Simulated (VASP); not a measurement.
# ZrTeSe with revTPSS + D4: from relaxation to properties, part 2 of 3

Wanted: the relaxed cell of ZrTeSe and its properties. The cell is invented: it takes the structure of a Materials Project entry for ZrSeS (space group 156 there), with some of its atoms replaced by other elements, volume scaled by an estimate. It may not be a known or stable phase.

VASP 6.6.1, plane waves and PAW; the level of theory is named at each step.

Still holding for the runs below: The k-mesh is coarse for a metal.

So far. Step 3 (Rough relaxation of the start cell): It ends with a largest force of 0.013 eV/Å and a pressure of -0.03 GPa. The relaxed cell has a = 3.751, c = 6.338 Å (conventional setting).

## (4) Relaxing cell and atoms (revTPSS + D4)

Level of this step: revTPSS with D4; plane waves and PAW (Te, Zr_sv, Se); invented cell (VASP).

Properties are meant for the cell that this level of theory prefers, so cell and atoms are relaxed first (ISIF = 3) until forces and stress are small; EDIFFG sets the threshold.

The input, INCAR:

```
SYSTEM = ZrTeSe
PREC = Accurate
ENCUT = 400
EDIFF = 1E-06
NELM = 100
ISMEAR = -1
SIGMA = 0.05
LREAL = .FALSE.
ALGO = Normal
METAGGA = RTPSS
IVDW = 13
VDW_S6 = 1
VDW_S8 = 1.53089454
VDW_A1 = 0.44880597
VDW_A2 = 4.64042317
LASPH = .TRUE.
NBANDS = 18
LORBIT = 11
LWAVE = .FALSE.
LCHARG = .FALSE.
IBRION = 2
NSW = 60
ISIF = 3
EDIFFG = -0.01
```

The input, POSCAR:

```
ZrTeSe
1.0
    3.7510102312      0.0000000000      0.0000000000
   -1.8755051156      3.2484699829      0.0000000000
    0.0000000000      0.0000000000      6.3382399265
Te Zr Se
1 1 1
Direct
    0.3333333300      0.6666666700      0.7172786851
    0.0000000000      0.0000000000      0.0191679209
    0.6666666700      0.3333333300      0.2635533839
```

The input, KPOINTS:

```
Automatic mesh
0
Gamma
7 7 4
0 0 0
```

The projector-augmented-wave data sets are Te, Zr_sv and Se (PBE family, release 64).

The run is started by

```sh
> mpirun -np 1 vasp_std
```

The log of the run:

```text
[... set-up lines as in an earlier step ...]
 entering main loop
       N       E                     dE             d eps       ncg     rms          rms(c)
DAV:   1     0.245786959715E+03    0.24579E+03   -0.10991E+04  1008   0.133E+03
DAV:   2     0.840920347066E+02   -0.16169E+03   -0.15800E+03  1390   0.300E+02
DAV:   3     0.723191486612E+02   -0.11773E+02   -0.11628E+02  1414   0.890E+01
DAV:   4     0.718553657432E+02   -0.46378E+00   -0.46320E+00  1608   0.157E+01
DAV:   5     0.718506597007E+02   -0.47060E-02   -0.47049E-02  1412   0.153E+00    0.332E+01
DAV:   6     0.193937507020E+02   -0.52457E+02   -0.19237E+02  1028   0.152E+02    0.820E+00
DAV:   7     0.189738244648E+02   -0.41993E+00   -0.86762E+00  1372   0.250E+01    0.678E+00
DAV:   8     0.190234293063E+02    0.49605E-01   -0.43933E-01  1436   0.428E+00    0.547E+00
DAV:   9     0.191206078279E+02    0.97179E-01   -0.12510E-01  1346   0.263E+00    0.297E+00
DAV:  10     0.191020458642E+02   -0.18562E-01   -0.41906E-01  1334   0.424E+00    0.203E+00
DAV:  11     0.191086589764E+02    0.66131E-02   -0.40524E-02  1302   0.169E+00    0.163E+00
DAV:  12     0.190920317122E+02   -0.16627E-01   -0.21527E-02  1442   0.658E-01    0.239E+00
DAV:  13     0.191248317276E+02    0.32800E-01   -0.83015E-02  1536   0.193E+00    0.251E-01
DAV:  14     0.191225895671E+02   -0.22422E-02   -0.89274E-03  1758   0.453E-01    0.146E-01
DAV:  15     0.191224825184E+02   -0.10705E-03   -0.36073E-04  1160   0.153E-01    0.102E-01
DAV:  16     0.191225168640E+02    0.34346E-04   -0.11309E-04  1486   0.683E-02    0.530E-02
DAV:  17     0.191225059147E+02   -0.10949E-04   -0.28203E-05  1550   0.255E-02    0.470E-02
DAV:  18     0.191225052710E+02   -0.64370E-06   -0.19842E-06   988   0.746E-03
   1 F= 0.17925055E+02 E0= 0.17928483E+02  d E =0.179251E+02
 curvature:   0.00 expect dE= 0.000E+00 dE for cont linesearch  0.000E+00
 trial: gam= 0.00000 g(F)=  0.868E-04 g(S)=  0.117E-02 ort = 0.000E+00 (trialstep = 0.100E+01)
 search vector abs. value=  0.125E-02
 bond charge predicted
       N       E                     dE             d eps       ncg     rms          rms(c)
DAV:   1     0.191192786201E+02   -0.32273E-02   -0.11277E-01  1016   0.253E+00    0.241E-01
DAV:   2     0.191207207129E+02    0.14421E-02   -0.65675E-03  1148   0.475E-01    0.136E-01
DAV:   3     0.191209279150E+02    0.20720E-03   -0.68408E-04  1216   0.179E-01    0.591E-02
DAV:   4     0.191209723841E+02    0.44469E-04   -0.20816E-04  1392   0.948E-02    0.272E-02
DAV:   5     0.191209716968E+02   -0.68736E-06   -0.20903E-05  1372   0.296E-02    0.120E-02
DAV:   6     0.191209720936E+02    0.39683E-06   -0.24330E-06  1068   0.114E-02
   2 F= 0.17924239E+02 E0= 0.17927452E+02  d E =-.815820E-03
[...]
3 F= 0.17924199E+02 E0= 0.17927246E+02  d E =-.856414E-03
[...]
4 F= 0.17924115E+02 E0= 0.17927229E+02  d E =-.939557E-03
 curvature:  -0.78 expect dE=-0.642E-04 dE for cont linesearch -0.316E-07
 trial: gam= 0.07100 g(F)=  0.627E-04 g(S)=  0.192E-04 ort =-0.710E-05 (trialstep = 0.111E+01)
 search vector abs. value=  0.872E-04
 bond charge predicted
       N       E                     dE             d eps       ncg     rms          rms(c)
DAV:   1     0.191191531218E+02   -0.13077E-02   -0.12057E-02  1016   0.969E-01    0.124E-01
DAV:   2     0.191192150467E+02    0.61925E-04   -0.54541E-04  1168   0.199E-01    0.442E-02
DAV:   3     0.191192420160E+02    0.26969E-04   -0.21572E-04  1452   0.710E-02    0.178E-02
DAV:   4     0.191192375806E+02   -0.44354E-05   -0.22300E-05  1602   0.226E-02    0.123E-02
DAV:   5     0.191192373085E+02   -0.27203E-06   -0.28593E-06  1016   0.939E-03
   5 F= 0.17924094E+02 E0= 0.17927205E+02  d E =-.213632E-04
 trial-energy change:   -0.000021  1 .order   -0.000036   -0.000090    0.000019
 step:   0.7182(harm=  0.9167)  dis= 0.00082  next Energy=    17.924090 (dE=-0.254E-04)
 reached required accuracy - stopping structural energy minimisation
```

Wall time 6.1 min (1 MPI rank of AMD EPYC 7R43, shared host); peak memory 0.16 GiB.

From OUTCAR (step 4):

```text
  LATTYP: Found a hexagonal cell.
 ALAT       =     3.7510102312
 C/A-ratio  =     1.6897421057

The static configuration has the point symmetry C_3v.

 Found     28 irreducible k-points:

   k-points           NKPTS =     28   k-points in BZ     NKDIM =     28   number of bands    NBANDS=     18

   dimension x,y,z NGX =    24 NGY =   24 NGZ =   42
   dimension x,y,z NGXF=    48 NGYF=   48 NGZF=   84

   ENCUT  =  400.0 eV  29.40 Ry    5.42 a.u.   6.12  6.12 10.34*2*pi/ulx,y,z

   NELECT =      24.0000    total number of electrons

 E-fermi :   6.4067

 k-point     1 :       0.0000    0.0000    0.0000
  band No.  band energies     occupation
    ...
      6      -4.8716      2.00000
      7       0.9635      2.00000
      8       3.8012      2.00000
      9       3.8012      2.00000
     10       6.3550      1.47499
     11       7.0116      0.00001
     12       7.0116      0.00001
     13       7.3682      0.00000
     14       7.3682      0.00000
     15       7.4030      0.00000
    ...

 k-point     2 :       0.1429    0.0000    0.0000
  band No.  band energies     occupation
    ...
      8       3.4017      2.00000
      9       3.8535      2.00000
     10       5.2867      2.00000
     11       6.1664      1.98378
     12       6.2065      1.96414
     13       7.1759      0.00000
     14       7.9075      0.00000
     15       8.0719      0.00000
     16      10.0804      0.00000
     17      10.3395      0.00000
    ...

  DFT-D4 for vdW energy calculation

  Edisp (eV):   -1.19514

  Total      -0.01134    -0.01134    -0.02465    -0.00000     0.00000     0.00000
  in kB      -0.23473    -0.23473    -0.51015    -0.00000     0.00000     0.00000
  external pressure =       -0.33 kB  Pullay stress =        0.00 kB

  energy-cutoff  :      400.00
  volume of cell :       77.42
      direct lattice vectors                 reciprocal lattice vectors
     3.765072181  0.000000000 -0.000000000     0.265599158  0.153343753 -0.000000000
    -1.882536091  3.260647987  0.000000000     0.000000000  0.306687506  0.000000000
     0.000000000  0.000000000  6.306066734     0.000000000  0.000000000  0.158577453

 POSITION                                       TOTAL-FORCE (eV/Angst)
 -----------------------------------------------------------------------------------
     -0.00000      2.17377      4.52450         0.000000      0.000000      0.005065
      0.00000      0.00000      0.12048        -0.000000     -0.000000     -0.001248
      1.88254      1.08688      1.66108        -0.000000      0.000000     -0.003817
 -----------------------------------------------------------------------------------
    total drift:                               -0.000001      0.000000      0.000050

  FREE ENERGIE OF THE ION-ELECTRON SYSTEM (eV)
  ---------------------------------------------------
  free  energy   TOTEN  =        17.9240940488 eV

  energy  without entropy=       17.9303161761  energy(sigma->0) =       17.92720511

 total charge
# of ion       s       p       d       tot
------------------------------------------
    1        1.373   2.023   0.039   3.436
    2        2.157   5.994   1.510   9.661
    3        1.456   2.412   0.034   3.902
--------------------------------------------------
tot          4.987  10.429   1.583  16.999

[... 2 parts as in an earlier step ...]

[... 7 further parts left out ...]
```

The steps of the relaxation:

```tsv
step	energy less that of the first step (eV)	largest force (eV/Å)	pressure (GPa)	volume (Å³)
1	0.0000	0.0341	0.04	77.23
2	-0.0008	0.0081	0.03	77.30
3	-0.0009	0.0431	0.04	77.36
4	-0.0009	0.0256	0.04	77.33
5	-0.0010	0.0051	-0.03	77.42
```

```tsv
conventional cell, symmetrised	before	after	change
a (Å)	3.751	3.765	+0.4 %
b (Å)	3.751	3.765	+0.4 %
c (Å)	6.338	6.306	-0.5 %
volume (Å³/atom)	25.74	25.81	+0.2 %
```

Final coordinates:

```xyz
3
Lattice="3.7651 0.0000 0.0000 -1.8825 3.2606 0.0000 0.0000 0.0000 6.3061" Properties=species:S:1:pos:R:3 pbc="T T T"
Te    0.0000    2.1738    4.5245
Zr    0.0000    0.0000    0.1205
Se    1.8825    1.0869    1.6611
```

This step gave:

```yaml
irreducible_k_points: 28
free_energy_toten: 17.92 eV
energy_at_zero_smearing: 17.93 eV
fermi_energy: 6.407 eV
pressure: -0.03265 GPa
scf_cycles_over_all_ionic_steps: 41
```

It ends with a largest force of 0.005 eV/Å and a pressure of -0.03 GPa.

## (5) Single point with fields (revTPSS + D4)

The relaxed cell gets a fresh self-consistent run, on a basis set for its own volume, to fix the density and to check the remaining stress.

Changes to INCAR since step 4:

```diff
@@ -19,6 +19,5 @@
 LWAVE = .FALSE.
-LCHARG = .FALSE.
-IBRION = 2
-NSW = 60
-ISIF = 3
-EDIFFG = -0.01
+LCHARG = .TRUE.
+ISIF = 2
+LELF = .TRUE.
+LVHAR = .TRUE.
```

The input, POSCAR:

```
ZrTeSe
1.0
    3.7650721815      0.0000000000      0.0000000000
   -1.8825360907      3.2606479872      0.0000000000
    0.0000000000      0.0000000000      6.3060667336
Te Zr Se
1 1 1
Direct
    0.3333333300      0.6666666700      0.7174843131
    0.0000000000      0.0000000000      0.0191061574
    0.6666666700      0.3333333300      0.2634095194
```

KPOINTS is that of step 4.

The run is started by

```sh
> mpirun -np 1 vasp_std
```

The log of the run:

```text
[... set-up lines as in an earlier step ...]
 entering main loop
       N       E                     dE             d eps       ncg     rms          rms(c)
DAV:   1     0.245428211678E+03    0.24543E+03   -0.11062E+04  1008   0.132E+03
DAV:   2     0.850004422912E+02   -0.16043E+03   -0.15640E+03  1344   0.295E+02
DAV:   3     0.732940603194E+02   -0.11706E+02   -0.11571E+02  1486   0.887E+01
DAV:   4     0.729376624698E+02   -0.35640E+00   -0.35612E+00  1542   0.129E+01
DAV:   5     0.729332935113E+02   -0.43690E-02   -0.43682E-02  1486   0.134E+00    0.333E+01
DAV:   6     0.193770435808E+02   -0.53556E+02   -0.19713E+02  1016   0.154E+02    0.838E+00
DAV:   7     0.189629984813E+02   -0.41405E+00   -0.88424E+00  1374   0.255E+01    0.682E+00
DAV:   8     0.190362178818E+02    0.73219E-01   -0.40814E-01  1422   0.450E+00    0.505E+00
DAV:   9     0.191318167598E+02    0.95599E-01   -0.29470E-01  1184   0.392E+00    0.128E+00
DAV:  10     0.191039660752E+02   -0.27851E-01   -0.17941E-01  1580   0.238E+00    0.176E+00
DAV:  11     0.191037087434E+02   -0.25733E-03   -0.12704E-02  1776   0.682E-01    0.186E+00
DAV:  12     0.191036403984E+02   -0.68345E-04   -0.18436E-03  1562   0.259E-01    0.182E+00
DAV:  13     0.191136215815E+02    0.99812E-02   -0.72035E-03  1438   0.470E-01    0.131E+00
DAV:  14     0.191146302667E+02    0.10087E-02   -0.75058E-02  1498   0.135E+00    0.111E+00
DAV:  15     0.191079743979E+02   -0.66559E-02   -0.11602E-02  1776   0.544E-01    0.162E+00
DAV:  16     0.191037984639E+02   -0.41759E-02   -0.24175E-03  1570   0.216E-01    0.187E+00
DAV:  17     0.190997712949E+02   -0.40272E-02   -0.11844E-03  1598   0.151E-01    0.217E+00
DAV:  18     0.191123793268E+02    0.12608E-01   -0.71325E-03  1344   0.391E-01    0.135E+00
DAV:  19     0.191163869973E+02    0.40077E-02   -0.45497E-03  1596   0.300E-01    0.837E-01
DAV:  20     0.191193770166E+02    0.29900E-02   -0.76105E-03  1350   0.379E-01    0.182E-01
DAV:  21     0.191191781868E+02   -0.19883E-03   -0.15347E-03  1650   0.221E-01    0.267E-02
DAV:  22     0.191191386559E+02   -0.39531E-04   -0.10918E-04  1722   0.584E-02    0.327E-02
DAV:  23     0.191191416483E+02    0.29924E-05   -0.61582E-06  1142   0.205E-02    0.260E-02
DAV:  24     0.191191460979E+02    0.44496E-05   -0.14624E-05  1592   0.204E-02    0.504E-03
DAV:  25     0.191191464605E+02    0.36258E-06   -0.11984E-06   678   0.658E-03
   1 F= 0.17924003E+02 E0= 0.17927115E+02  d E =-.622353E-02
```

The job ended after 4.6 min (1 MPI rank; peak memory 0.16 GiB).

OUTCAR, selected parts (step 5):

```text
  LATTYP: Found a hexagonal cell.
 ALAT       =     3.7650721815
 C/A-ratio  =     1.6748860127

The static configuration has the point symmetry C_3v.

 Found     28 irreducible k-points:

   dimension x,y,z NGX =    28 NGY =   28 NGZ =   42
   dimension x,y,z NGXF=    56 NGYF=   56 NGZF=   84

   ENCUT  =  400.0 eV  29.40 Ry    5.42 a.u.   6.14  6.14 10.28*2*pi/ulx,y,z

   NELECT =      24.0000    total number of electrons

 E-fermi :   6.4068

 k-point     1 :       0.0000    0.0000    0.0000
  band No.  band energies     occupation
    ...
      6      -4.8711      2.00000
      7       0.9638      2.00000
      8       3.8013      2.00000
      9       3.8013      2.00000
     10       6.3555      1.47255
     11       7.0119      0.00001
     12       7.0119      0.00001
     13       7.3682      0.00000
     14       7.3682      0.00000
     15       7.4032      0.00000
    ...

 k-point     2 :       0.1429   -0.0000    0.0000
  band No.  band energies     occupation
    ...
      8       3.4017      2.00000
      9       3.8535      2.00000
     10       5.2870      2.00000
     11       6.1668      1.98368
     12       6.2067      1.96409
     13       7.1760      0.00000
     14       7.9077      0.00000
     15       8.0720      0.00000
     16      10.0807      0.00000
     17      10.3398      0.00000
    ...

  DFT-D4 for vdW energy calculation

  Edisp (eV):   -1.19514

  Total      -0.02994    -0.02994    -0.03917    -0.00000     0.00000     0.00000
  in kB      -0.61965    -0.61965    -0.81072    -0.00000     0.00000     0.00000
  external pressure =       -0.68 kB  Pullay stress =        0.00 kB

  energy-cutoff  :      400.00
  volume of cell :       77.42
      direct lattice vectors                 reciprocal lattice vectors
     3.765072181  0.000000000  0.000000000     0.265599158  0.153343753  0.000000000
    -1.882536091  3.260647987  0.000000000     0.000000000  0.306687506  0.000000000
     0.000000000  0.000000000  6.306066734     0.000000000  0.000000000  0.158577453

 POSITION                                       TOTAL-FORCE (eV/Angst)
 -----------------------------------------------------------------------------------
     -0.00000      2.17377      4.52450        -0.000000     -0.000000      0.004764
      0.00000      0.00000      0.12048        -0.000000     -0.000000     -0.001166
      1.88254      1.08688      1.66108         0.000000      0.000000     -0.003598
 -----------------------------------------------------------------------------------
    total drift:                               -0.000001      0.000000     -0.000276

  FREE ENERGIE OF THE ION-ELECTRON SYSTEM (eV)
  ---------------------------------------------------
  free  energy   TOTEN  =        17.9240032008 eV

  energy  without entropy=       17.9302267356  energy(sigma->0) =       17.92711497

[... 3 parts as in an earlier step ...]

[... 7 further parts left out ...]
```

This step gave:

```yaml
scf_cycles: 25
pressure: -0.06833 GPa
```

Valence electrons inside each PAW sphere by angular momentum. Sphere charges, by row:

```tsv
atom	s (e)	p (e)	d (e)	tot (e)
Te1	1.373	2.023	0.039	3.436
Zr2	2.157	5.994	1.51	9.661
Se3	1.456	2.412	0.034	3.902
```

Electrostatic potential energy in the ac plane at fractional y = 0.000, with atoms of Zr within 0.2 Å of it. With pseudopotentials it is smooth inside the atoms' cores, unlike the true potential.

Ten even steps from '0' (-63 eV) to '9' (5 eV), each cell a mean:
```
00258999987410
12478999998631
55789999998865
88899999999988
99999988899999
99999888889999
99999888889999
99999888899999
99999999999999
99999999999999
99999999999999
99999999999999
99999999999999
99999999999999
99999999999999
99999999999999
99999998999999
88999999999998
67889999999876
23578999998753
00268999988420
00147899987300
00047899987300
```
Columns run along a (3.8 Å; values clipped at the 3rd and 97th percentile), rows up along c (6.3 Å). Atoms in or near the plane, at fractional coordinates: Zr at (0.00, 0.02).

ELF in the ac plane at fractional y = 0.000, with atoms of Zr within 0.2 Å of it. It is the smooth field of the valence electrons, not physical close to the nuclei.

Ten even steps from '_' (0.01) to '@' (0.82), each cell a mean:
```
@@@@@@++....--==--..::##@@@@
@@%%##--::--++**++--::==##@@
++==::::--**##%%##++--::--==
......==**%%@@@@@@%%**--....
__..--**%%@@@@@@@@@@##++::..
..::==##%%@@@@@@@@@@%%**--::
..::--**%%@@@@@@@@@@%%++--..
....--++%%@@@@@@@@@@##==::..
____..==**%%@@@@@@%%**--..__
____..::==**######**==::____
________..::----::::..______
____________......__________
________....::::....________
______..--==++**++==--..____
____..--**##%%%%%%##++::..__
__..::++##@@@@@@@@%%##==..__
____::++%%@@@@@@@@@@##==..__
____..==##@@@@@@@@%%**--..__
--::..::==##@@@@%%##==..::--
%%##++::::++##%%##==::--++##
@@@@%%==..--++++==::::**@@@@
%%@@@@**::..----::..::##@@@@
%%@@@@**::..::--::..::%%@@%%
```
Columns run along a (3.8 Å), rows up along c (6.3 Å). Atoms in or near the plane, at fractional coordinates: Zr at (0.00, 0.02).

Valence density in the ac plane at fractional y = 0.000, with atoms of Zr within 0.2 Å of it. It is the smooth field of the valence electrons, not physical close to the nuclei.

Ten steps, logarithmic in the rise over the least value, from '_' (0.0 e/Å³) to '@' (5.5 e/Å³), each cell a mean:
```
@@@@%%++--::::::::::==**%%@@
%%##**==----::::::----++##%%
**++==----------------==++++
----------------------------
::::::------======------::::
..::::----========----::::::
....::::----======----::::..
......::----====----::::....
____....::--------::::....__
______....::::::::::....____
________....::::......______
________............________
________..............______
______....::::::::::....____
____....::::------::::....__
......::----====----::::....
....::::----======----::::..
::::::----========----::::::
++====------====--------====
####++==--------------==**##
@@%%##++------------==**%%@@
@@@@%%**==::::::::--==##%%@@
@@@@%%**==::::::::--==##@@@@
```
Columns run along a (3.8 Å), rows up along c (6.3 Å). Atoms in or near the plane, at fractional coordinates: Zr at (0.00, 0.02).

In this run the pressure is -0.07 GPa, small enough to go on.

[end of part 2 of 3]

[Lines on the potential files, build, host, timing and source positions are cut from VASP's logs without a mark.]

[Logs are printed without paths, hosts, clocks, repeated set-up lines and the standing remarks that a program may print on its own settings, such as how far it seeks lower states.]

[Hosts, paths, dates, database ids (printed as entryN), source tags and the programs' standing remarks are cut or masked in the printed files.]

[A measured line is paired with the nearest computed mode of its activity, which favours agreement.]

[In band tables of VASP the shares of atoms and orbitals are scaled to a sum of 1 inside the atoms' spheres.]
